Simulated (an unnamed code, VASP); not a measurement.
**Cross-check of BaS between VASP and the unnamed code**

Aim: how closely do two programs agree when they are given the same cell, functional and k mesh? The cell is taken from a series of VASP runs on this material, whose earlier steps may have relaxed, scaled or displaced it; both programs get it as it stands.

Method: plane waves, with VASP 6.6.1 beside it; band structure at PBE, band structure at LDA, spin-orbit coupling and band structure at r2SCAN, spin-orbit coupling, in the unnamed code.

## 1. Starting point

Symmetry: Fm-3m, No. 225, cubic system. Conventional cell: a = 6.388 Å, b = 6.388 Å, c = 6.388 Å, α = 90.00°, β = 90.00°, γ = 90.00°. Ba has 6 S at 3.19 Å nearest. Nearest to S lie 6 Ba at 3.19 Å. Farther neighbours and most contacts between anions are not listed.

Structure file:

```cif
data_structure
_symmetry_space_group_name_H-M 'P 1'
_symmetry_Int_Tables_number 1
_cell_length_a 4.5166
_cell_length_b 4.5166
_cell_length_c 4.5166
_cell_angle_alpha 60.000
_cell_angle_beta 60.000
_cell_angle_gamma 60.000
_cell_volume 65.15
loop_
_atom_site_label
_atom_site_type_symbol
_atom_site_fract_x
_atom_site_fract_y
_atom_site_fract_z
_atom_site_occupancy
Ba1 Ba 0.00000 0.00000 0.00000 1
S2 S 0.50000 0.50000 0.50000 1
```

## 2. VASP: band structure, PBE

Levels along a path test the potential and the projectors away from the mesh points.

Lines of VASP's logs that name or quote its potential files are left out.

Input file INCAR:

```
SYSTEM = BaS
PREC = Accurate
ENCUT = 350
EDIFF = 1E-06
NELM = 100
ISMEAR = 0
SIGMA = 0.03
LREAL = .FALSE.
ALGO = Normal
GGA = PE
NBANDS = 20
LORBIT = 11
LWAVE = .FALSE.
LCHARG = .FALSE.
KPAR = 4
LASPH = .TRUE.
```

Input file POSCAR:

```
BaS
1.0
    0.0000000000      3.1937500000      3.1937500000
    3.1937500000      0.0000000000      3.1937500000
    3.1937500000      3.1937500000      0.0000000000
Ba S
1 1
Direct
    0.0000000000      0.0000000000      0.0000000000
    0.5000000000      0.5000000000      0.5000000000
```

Input file KPOINTS:

```
Automatic mesh
0
Gamma
6 6 6
0 0 0
```

Input file KPOINTS_OPT:

```
Line mode
10
Line-mode
Reciprocal
  0.00000000   0.00000000   0.00000000 GAMMA
  0.50000000   0.00000000   0.50000000 X

  0.50000000   0.00000000   0.50000000 X
  0.50000000   0.25000000   0.75000000 W

  0.50000000   0.25000000   0.75000000 W
  0.37500000   0.37500000   0.75000000 K

  0.37500000   0.37500000   0.75000000 K
  0.00000000   0.00000000   0.00000000 GAMMA

  0.00000000   0.00000000   0.00000000 GAMMA
  0.50000000   0.50000000   0.50000000 L

  0.50000000   0.50000000   0.50000000 L
  0.62500000   0.25000000   0.62500000 U

  0.62500000   0.25000000   0.62500000 U
  0.50000000   0.25000000   0.75000000 W

  0.50000000   0.25000000   0.75000000 W
  0.50000000   0.50000000   0.50000000 L

  0.50000000   0.50000000   0.50000000 L
  0.37500000   0.37500000   0.75000000 K

  0.62500000   0.25000000   0.62500000 U
  0.50000000   0.00000000   0.50000000 X
```

The projector-augmented-wave data sets are Ba_sv and S (PBE family, release 64).

Command:

```console
$ mpirun -np 4 vasp_std
```

Numbers of over 12 decimals in the logs are rounded to 6 here.

Log:

```text
[banner, memory and clock lines left out]
running    4 mpi-ranks, on    1 nodes
 distrk:  each k-point on    1 cores,    4 groups
 distr:  one band on    1 cores,    1 groups

 POSCAR found type information on POSCAR BaS
 POSCAR found :  2 types and       2 ions
 LDA part: xc-table for (Slater+PW92), standard interpolation
 POSCAR, INCAR and KPOINTS ok, starting setup
 FFT: planning ... GRIDC
 FFT: planning ... GRID_SOFT
 FFT: planning ... GRID
 WAVECAR not read
 entering main loop
       N       E                     dE             d eps       ncg     rms          rms(c)
DAV:   1     0.616487109997E+02    0.61649E+02   -0.50999E+03   640   0.505E+02
DAV:   2    -0.730921542584E+01   -0.68958E+02   -0.63079E+02   848   0.126E+02
DAV:   3    -0.106144187803E+02   -0.33052E+01   -0.32772E+01   820   0.259E+01
DAV:   4    -0.106642517985E+02   -0.49833E-01   -0.49817E-01   804   0.329E+00
DAV:   5    -0.106654902911E+02   -0.12385E-02   -0.12385E-02   788   0.450E-01    0.480E+00
DAV:   6    -0.101673361985E+02    0.49815E+00   -0.40617E-01   712   0.368E+00    0.332E+00
DAV:   7    -0.101692101326E+02   -0.18739E-02   -0.16269E-01   848   0.181E+00    0.206E+00
DAV:   8    -0.101844857710E+02   -0.15276E-01   -0.21966E-02   764   0.859E-01    0.372E-01
DAV:   9    -0.101830014590E+02    0.14843E-02   -0.26921E-03   760   0.298E-01    0.126E-01
DAV:  10    -0.101838665726E+02   -0.86511E-03   -0.11148E-03   660   0.161E-01    0.241E-02
DAV:  11    -0.101838854431E+02   -0.18870E-04   -0.42838E-05   808   0.313E-02    0.957E-03
DAV:  12    -0.101838868958E+02   -0.14527E-05   -0.40761E-06   712   0.972E-03    0.512E-03
DAV:  13    -0.101838864534E+02    0.44239E-06   -0.10210E-06   708   0.482E-03
   1 F= -.10183886E+02 E0= -.10183886E+02  d E =-.324593E-15
 Start KPOINTS_OPT (optional k-point list driver)
k-point batch [1-16\100]
       N       E                     dE             ncg
DAV:   1    -0.835678643637E+03   -0.54407E+04      640
DAV:   2    -0.186091617651E+04   -0.10252E+04      820
DAV:   3    -0.190792707922E+04   -0.47011E+02      856
DAV:   4    -0.190862318655E+04   -0.69611E+00      748
DAV:   5    -0.190863937722E+04   -0.16191E-01      832
DAV:   6    -0.190863983750E+04   -0.46028E-03      780
DAV:   7    -0.190863985210E+04   -0.14600E-04      796
DAV:   8    -0.190863985255E+04   -0.44661E-06      520
[...]
k-point batch [97-100\100]
       N       E                     dE             ncg
DAV:   1     0.468356686905E+04   -0.19700E+04      160
DAV:   2     0.444443253975E+04   -0.23913E+03      204
DAV:   3     0.443406648989E+04   -0.10366E+02      200
DAV:   4     0.443386426175E+04   -0.20223E+00      200
DAV:   5     0.443385866701E+04   -0.55947E-02      204
DAV:   6     0.443385850506E+04   -0.16195E-03      188
DAV:   7     0.443385849986E+04   -0.51938E-05      228
DAV:   8     0.443385849972E+04   -0.14823E-06      140
```

Hardware: 4 MPI ranks of Intel Xeon Platinum 8259CL at 2.50GHz (Skylake/Cascade Lake), shared host.

OUTCAR, selected parts (step 2):

```text
ion  position               nearest neighbor table
   1  0.000  0.000  0.000-   2 3.19   2 3.19   2 3.19   2 3.19   2 3.19   2 3.19
   2  0.500  0.500  0.500-   1 3.19   1 3.19   1 3.19   1 3.19   1 3.19   1 3.19

  LATTYP: Found a face centered cubic cell.
 ALAT       =     6.3875000000

 Subroutine GETGRP returns: Found 48 space group operations
 (whereof 48 operations were pure point group operations)

The static configuration has the point symmetry O_h .

 Found     16 irreducible k-points:

   k-points           NKPTS =     16   k-points in BZ     NKDIM =     16   number of bands    NBANDS=     20

   dimension x,y,z NGX =    28 NGY =   28 NGZ =   28
   dimension x,y,z NGXF=    56 NGYF=   56 NGZF=   56

   ENCUT  =  350.0 eV  25.72 Ry    5.07 a.u.   6.89  6.89  6.89*2*pi/ulx,y,z

   NELECT =      16.0000    total number of electrons

 k-points in reciprocal lattice and weights: Automatic mesh
   0.00000000  0.00000000  0.00000000       0.005
   0.16666667  0.00000000  0.00000000       0.037
   0.33333333  0.00000000  0.00000000       0.037
   0.50000000  0.00000000  0.00000000       0.019
   0.16666667  0.16666667  0.00000000       0.028
   0.33333333  0.16666667  0.00000000       0.111
   0.50000000  0.16666667  0.00000000       0.111
  -0.33333333  0.16666667  0.00000000       0.111
  -0.16666667  0.16666667  0.00000000       0.056
[...]
-0.33333333  0.33333333  0.16666667       0.111
  -0.33333333  0.50000000  0.16666667       0.056

 average (electrostatic) potential at core
       1 -36.7275       2 -87.6774

 E-fermi :   1.6112

 k-point     1 :       0.0000    0.0000    0.0000
  band No.  band energies     occupation
    ...
      4      -9.6747      2.00000
      5      -8.9067      2.00000
      6       1.4544      2.00000
      7       1.4544      2.00000
      8       1.4544      2.00000
      9       5.0512      0.00000
     10       5.3227      0.00000
     11       5.3227      0.00000
     12       5.3227      0.00000
     13       6.2489      0.00000
    ...

 k-point     2 :       0.1667    0.0000    0.0000
  band No.  band energies     occupation
    ...
      4      -9.6844      2.00000
      5      -8.4307      2.00000
      6       0.8025      2.00000
      7       1.1110      2.00000
      8       1.1110      2.00000
      9       5.3649      0.00000
     10       5.7312      0.00000
     11       5.7312      0.00000
     12       6.0256      0.00000
     13       7.0269      0.00000
    ...

 k-point     3 :       0.3333    0.0000    0.0000
  band No.  band energies     occupation
    ...
      4      -9.7036      2.00000
      5      -7.8806      2.00000
      6      -0.1122      2.00000
      7       0.5838      2.00000
      8       0.5838      2.00000
      9       5.9211      0.00000
     10       6.8178      0.00000
     11       6.8178      0.00000
     12       7.4793      0.00000
     13       8.7800      0.00000
    ...

  Total        0.5865870      0.5865870      0.5865870      0.0000000      0.0000000      0.0000000
  in kB       14.4248162     14.4248162     14.4248162      0.0000000      0.0000000      0.0000000
  external PRESSURE =      14.4248162 kB  Pullay stress =       0.0000000 kB

  energy-cutoff  :      350.00
  volume of cell :       65.15
      direct lattice vectors                 reciprocal lattice vectors
     0.000000000  3.193750000  3.193750000    -0.156555773  0.156555773  0.156555773
     3.193750000  0.000000000  3.193750000     0.156555773 -0.156555773  0.156555773
     3.193750000  3.193750000  0.000000000     0.156555773  0.156555773 -0.156555773

 POSITION                                       TOTAL-FORCE (eV/Angst)
 -----------------------------------------------------------------------------------
      0.00000      0.00000      0.00000         0.000000      0.000000      0.000000
      3.19375      3.19375      3.19375        -0.000000      0.000000     -0.000000
 -----------------------------------------------------------------------------------
    total drift:                                0.000000      0.000000      0.000000

  FREE ENERGIE OF THE ION-ELECTRON SYSTEM (eV)
  ---------------------------------------------------
  free  energy   TOTEN  =       -10.1838864534 eV

  energy  without entropy=      -10.1838864534  energy(sigma->0) =      -10.18388645

 total charge
# of ion       s       p       d       tot
------------------------------------------
    1        2.010   5.619   0.278   7.907
    2        1.321   2.428   0.000   3.749
--------------------------------------------------
tot          3.332   8.048   0.278  11.657

[... 3 further parts left out ...]
```

Harder data sets than Ba_sv exist (the GW ones), and pressures, volumes and forces can shift noticeably with them.

## 3. The unnamed code: band structure, PBE

The unnamed code runs on its default PAW (the set named soft_2) files.

The same cell, functional, mesh and smearing now go to the unnamed code, which takes its cutoff from its data sets.

Input file input.yaml:

```yaml
crystal:
  lattice:
    - [0.0, 3.19375, 3.19375]
    - [3.19375, 0.0, 3.19375]
    - [3.19375, 3.19375, 0.0]
  atoms:
    - { symbol: Ba, position: [0.0, 0.0, 0.0] }
    - { symbol: S, position: [0.5, 0.5, 0.5] }
hamiltonian:
  xc: pbe
  pseudopotentials: { kind: paw }
kpoints:
  mp_grid: { grid: [6, 6, 6] }
  band_path:
    path:
      - [0.0, 0.0, 0.0]
      - [0.16667, 0.0, 0.16667]
      - [0.33333, 0.0, 0.33333]
      - [0.5, 0.0, 0.5]
      - [0.5, 0.08333, 0.58333]
      - [0.5, 0.19444, 0.69444]
      - [0.5, 0.25, 0.75]
      - [0.45833, 0.29167, 0.75]
      - [0.40278, 0.34722, 0.75]
      - [0.375, 0.375, 0.75]
      - [0.20833, 0.20833, 0.41667]
      - [0.08333, 0.08333, 0.16667]
      - [0.0, 0.0, 0.0]
      - [0.22222, 0.22222, 0.22222]
      - [0.38889, 0.38889, 0.38889]
      - [0.51389, 0.47222, 0.51389]
      - [0.55556, 0.38889, 0.55556]
      - [0.61111, 0.27778, 0.61111]
      - [0.61111, 0.25, 0.63889]
      - [0.56944, 0.25, 0.68056]
      - [0.51389, 0.25, 0.73611]
      - [0.5, 0.27778, 0.72222]
      - [0.5, 0.38889, 0.61111]
      - [0.5, 0.47222, 0.52778]
      - [0.48611, 0.48611, 0.52778]
      - [0.43056, 0.43056, 0.63889]
      - [0.38889, 0.38889, 0.72222]
      - [0.59722, 0.19444, 0.59722]
      - [0.55556, 0.11111, 0.55556]
      - [0.5, 0.0, 0.5]
    npoints: 1
scf:
  occupations: { method: gaussian, width: 0.03 }
  n_extra_bands: 7
output:
  forces: true
  stress: true
  eigenvalues: true
```

Command:

```console
$ dft run input.yaml --threads 2 --pin off --max-ram 4608MiB --backend cpu --events-out ev --progress --plain --runs-dir out
```

Log:

```text
scf.n_extra_bands = 7 over 8 filled bands (N_el = 16.0): the run solves 15 bands
Engine: dft, aarch64-unknown-linux-gnu
Pseudopotentials: kind: paw
Pseudopotential: Ba, paw, valence charge 10, recommended cutoff 420 eV (normal), Ba.paw
Pseudopotential: S, paw, valence charge 6, recommended cutoff 420 eV (normal), S.paw
Functional definition: PBE
  parameter kappa = 0.804
  parameter beta = 0.066725
  exchange = pbe_x(kappa = kappa, mu = beta*pi^2/3)
  correlation = pbe_c(beta = beta)
Crystal: 2 atoms, lattice volume = 65.153 Å³
Basis set: ecut = 420 eV, 1243 PW (Γ), exchange–correlation on 64×64×64 points (8 copies of the dense FFT grid, shifted against one another)
Bands: 15, of which v1, the nominal top of the filled ones, is band 8 counted from 1 (7 counted from 0)
Symmetry: 48 space group operations
Space group: Fm-3m (ITA 225), of the structure as read, at distance tolerance 4.0e-5 Å
k-points: 16 of 216
Non-local potential: Ba, projectors of the file, l = 0: 3, l = 1: 2, l = 2: 2, l = 3: 2
Non-local potential: S, projectors of the file, l = 0: 2, l = 1: 2, l = 2: 2
PAW form: soft (Blöchl's): semilocal exchange-correlation on the pseudo side does not see the compensation charge
PAW one-centre angular grid: Ba, 194 points (default); XC on 64 Gauss nodes
PAW one-centre angular grid: S, 110 points (default); XC on 64 Gauss nodes
Initial density: superposition of atomic densities (neutral atoms: chi_scale 0, normalization atom), corrected by the library's trained network
Initial wavefunctions: pseudopotential atomic-orbital guess
Functional: x = pbe(κ = 0.804, μ = 0.219515), c = pbe(β = 0.066725)
SCF iter   1: F=—  HF=-6855.861020 eV  |F-HF|=—  |Δ(HF+E_count)|=         —  Δρ=6.34e-4  dr2=6.19e-4  ethr=1.77e-3  ⟨swp⟩=10.1  Hψ=2001  notcnv=0  defer=3
preconditioner: auto → none  [insulator: Δε(μ)=2.178 eV  Ē_g=13.042 eV  σ=0.030 eV  W_gap=1.00  n_scr=14 (ndim 8)  ℏωp=17.2 eV  f_vac=0.000  D(μ)=0.00/eV (n_scr^D=0)  ε∞_Penn≈2.7]
SCF iter   2: F=—  HF=-6855.860775 eV  |F-HF|=—  |Δ(HF+E_count)|=   2.45e-4  Δρ=2.12e-4  dr2=3.11e-5  ethr=3.87e-6  ⟨swp⟩=2.4  Hψ=503  notcnv=0  defer=22
SCF iter   3: F=—  HF=-6855.860785 eV  |F-HF|=—  |Δ(HF+E_count)|=   9.81e-6  Δρ=9.72e-5  dr2=4.52e-6  ethr=1.95e-7  ⟨swp⟩=2.1  Hψ=273  notcnv=0  defer=22
SCF iter   4: F=—  HF=-6855.860788 eV  |F-HF|=—  |Δ(HF+E_count)|=   3.29e-6  Δρ=3.88e-5  dr2=2.08e-6  ethr=2.82e-8  ⟨swp⟩=2.0  Hψ=278  notcnv=0  defer=22
SCF iter   5: F=—  HF=-6855.860788 eV  |F-HF|=—  |Δ(HF+E_count)|=   2.51e-7  Δρ=9.55e-6  dr2=1.23e-7  ethr=1.30e-8  ⟨swp⟩=2.0  Hψ=255  notcnv=0  defer=22
SCF iter   6: F=-6855.860788 eV  HF=-6855.860788 eV  |F-HF|=3.53e-10  |Δ(HF+E_count)|=   2.69e-9  Δρ=1.09e-6  dr2=1.41e-9  ethr=6.25e-10  ⟨swp⟩=9.1  Hψ=1289  notcnv=0
SCF 1 converged in 6 iterations: F = -6855.860788 eV  dr2 = 1.41e-9
  greatest PAW one-centre occupation: 0.955 electrons in one spin orbital (limit 2), on the Ba atom at site 0 (counted from 0), in its partial waves of l = 0
NSCF: frozen V_eff on 30 k-points
SCF converged after 6 iterations
Free energy (F): -6855.860788 eV
Harris-Foulkes:  -6855.860788 eV  (|F-HF|=3.53e-10)
Internal energy: -6855.860788 eV  (E = F + TS)
E sigma→0 (E₀):  -6855.860788 eV
Fermi energy:    6.893512 eV
--- Per-component energies (eV) ---
  E_band       = -50.913930
  E_kinetic    = 276.533466
  E_local      = -402.117206  (includes V_loc(G=0)·N_el)
  E_nonlocal   = 85.192193
  E_hartree    = 127.587167
  E_xc         = -266.704175
  E_vxc        = -224.986612  (∫ρ·V_xc dr)
  E_paw        = -5826.114668  (= ΣΔE_a)
  E_vpaw       = -40.710563  (= ΣTr[D̂ρ^β])
  E_aug_tail   = -0.000000  (compensation charges beyond the density's cutoff)
  E_ewald      = -850.237565
  E_smearing   = -0.000000  (= −TS)
  E_closure    = -0.000000  (closes the sum)
  Σ components = -6855.860788   (vs F -6855.860788, Δ=0.00e0)
--- Forces (eV/Å), atoms counted from 1 ---
  atom   1  Ba    -0.00000000    -0.00000000     0.00000000
  atom   2  S      0.00000000    -0.00000000     0.00000000
  max |Σ_I F_I| component: 8.61e-30 eV/Å
--- Stress (GPa, compression-positive) ---
        0.835944      -0.000000      -0.000000
        0.000000       0.835944       0.000000
        0.000000      -0.000000       0.835944
  P = ⅓ Tr σ = 0.8359 GPa (8.359 kbar)
--- Band table (eV; the first three rows and the last of 16) ---
  k-point 0: bands = [... 4 lower, -4.4987, 5.7906, 5.7906, 5.7906, 9.4800, 9.7568, 9.7568, 9.7568, ... 3 higher]
  k-point 1: bands = [... 4 lower, -4.0097, 5.1718, 5.4757, 5.4757, 9.7562, 10.1428, 10.1428, 10.4391, ... 3 higher]
  k-point 2: bands = [... 4 lower, -3.4600, 4.2930, 4.9827, 4.9827, 10.2545, 11.1866, 11.1866, 11.8978, ... 3 higher]
  k-point 15: bands = [... 4 lower, -3.9748, 4.9473, 5.3350, 5.4636, 9.0414, 11.2951, 12.0527, 12.8147, ... 3 higher]
```

The job ended after 1.2 s (2 threads of Arm Neoverse V1, shared host; peak memory 0.3 GiB; 2.3 s of CPU time).

Reading the cycles: dr2 is the Hartree energy of the density residual (eV), the measure of convergence; HF is the Harris–Foulkes estimate of the energy, which meets the free energy F at convergence.

## 4. Comparison

Known differences besides the potentials themselves: the cutoff is 420 eV in the unnamed code and 350 eV in VASP. Total energies have different zeros and are not compared.

Both answers:

```
                     quantity  unnamed  VASP  difference
               pressure (GPa)    0.84   1.44       -0.61
gap over the path points (eV)   2.206  2.107      +0.099
```

Levels at points of the path, from each program's valence-band top (eV; 3 filled, then empty):

```
k (reciprocal lattice)                           unnamed                              VASP
     0.000 0.000 0.000     0.00 0.00 0.00 3.69 3.97 3.97     0.00 0.00 0.00 3.60 3.87 3.87
     0.167 0.000 0.167  -0.96 -0.10 -0.10 3.33 4.34 4.84  -1.01 -0.12 -0.12 3.25 4.25 4.79
     0.333 0.000 0.333  -1.05 -0.14 -0.14 2.52 5.30 5.66  -1.13 -0.17 -0.17 2.42 5.24 5.59
     0.500 0.000 0.500  -0.45 -0.10 -0.10 2.21 6.03 6.12  -0.52 -0.14 -0.14 2.11 5.93 6.02
     0.500 0.083 0.583  -0.45 -0.37 -0.18 2.50 6.12 6.58  -0.53 -0.41 -0.23 2.41 6.04 6.50
     0.500 0.194 0.694  -0.96 -0.45 -0.37 3.57 5.09 6.31  -1.02 -0.52 -0.43 3.54 5.11 6.24
     0.500 0.250 0.750  -1.06 -0.42 -0.42 4.30 4.30 6.37  -1.12 -0.49 -0.49 4.29 4.29 6.29
     0.458 0.292 0.750  -1.02 -0.45 -0.43 3.79 4.90 6.41  -1.08 -0.52 -0.50 3.76 4.91 6.34
     0.403 0.347 0.750  -0.91 -0.53 -0.46 3.40 5.71 6.62  -0.97 -0.58 -0.54 3.35 5.75 6.55
     0.375 0.375 0.750  -0.88 -0.55 -0.47 3.34 5.92 6.67  -0.95 -0.61 -0.54 3.29 5.96 6.60
```

Among the levels compared at these points, filled levels agree within 82 meV and empty ones within 99 meV.

(Part 1 of 2 ends here.)

[Lines on the potential files, build, host, timing and source positions are cut from VASP's logs without a mark.]

[Logs are printed without paths, hosts, clocks, repeated set-up lines and the standing remarks that a program may print on its own settings, such as how far it seeks lower states.]

[Hosts, paths, dates, database ids (printed as entryN), source tags and the programs' standing remarks are cut or masked in the printed files.]
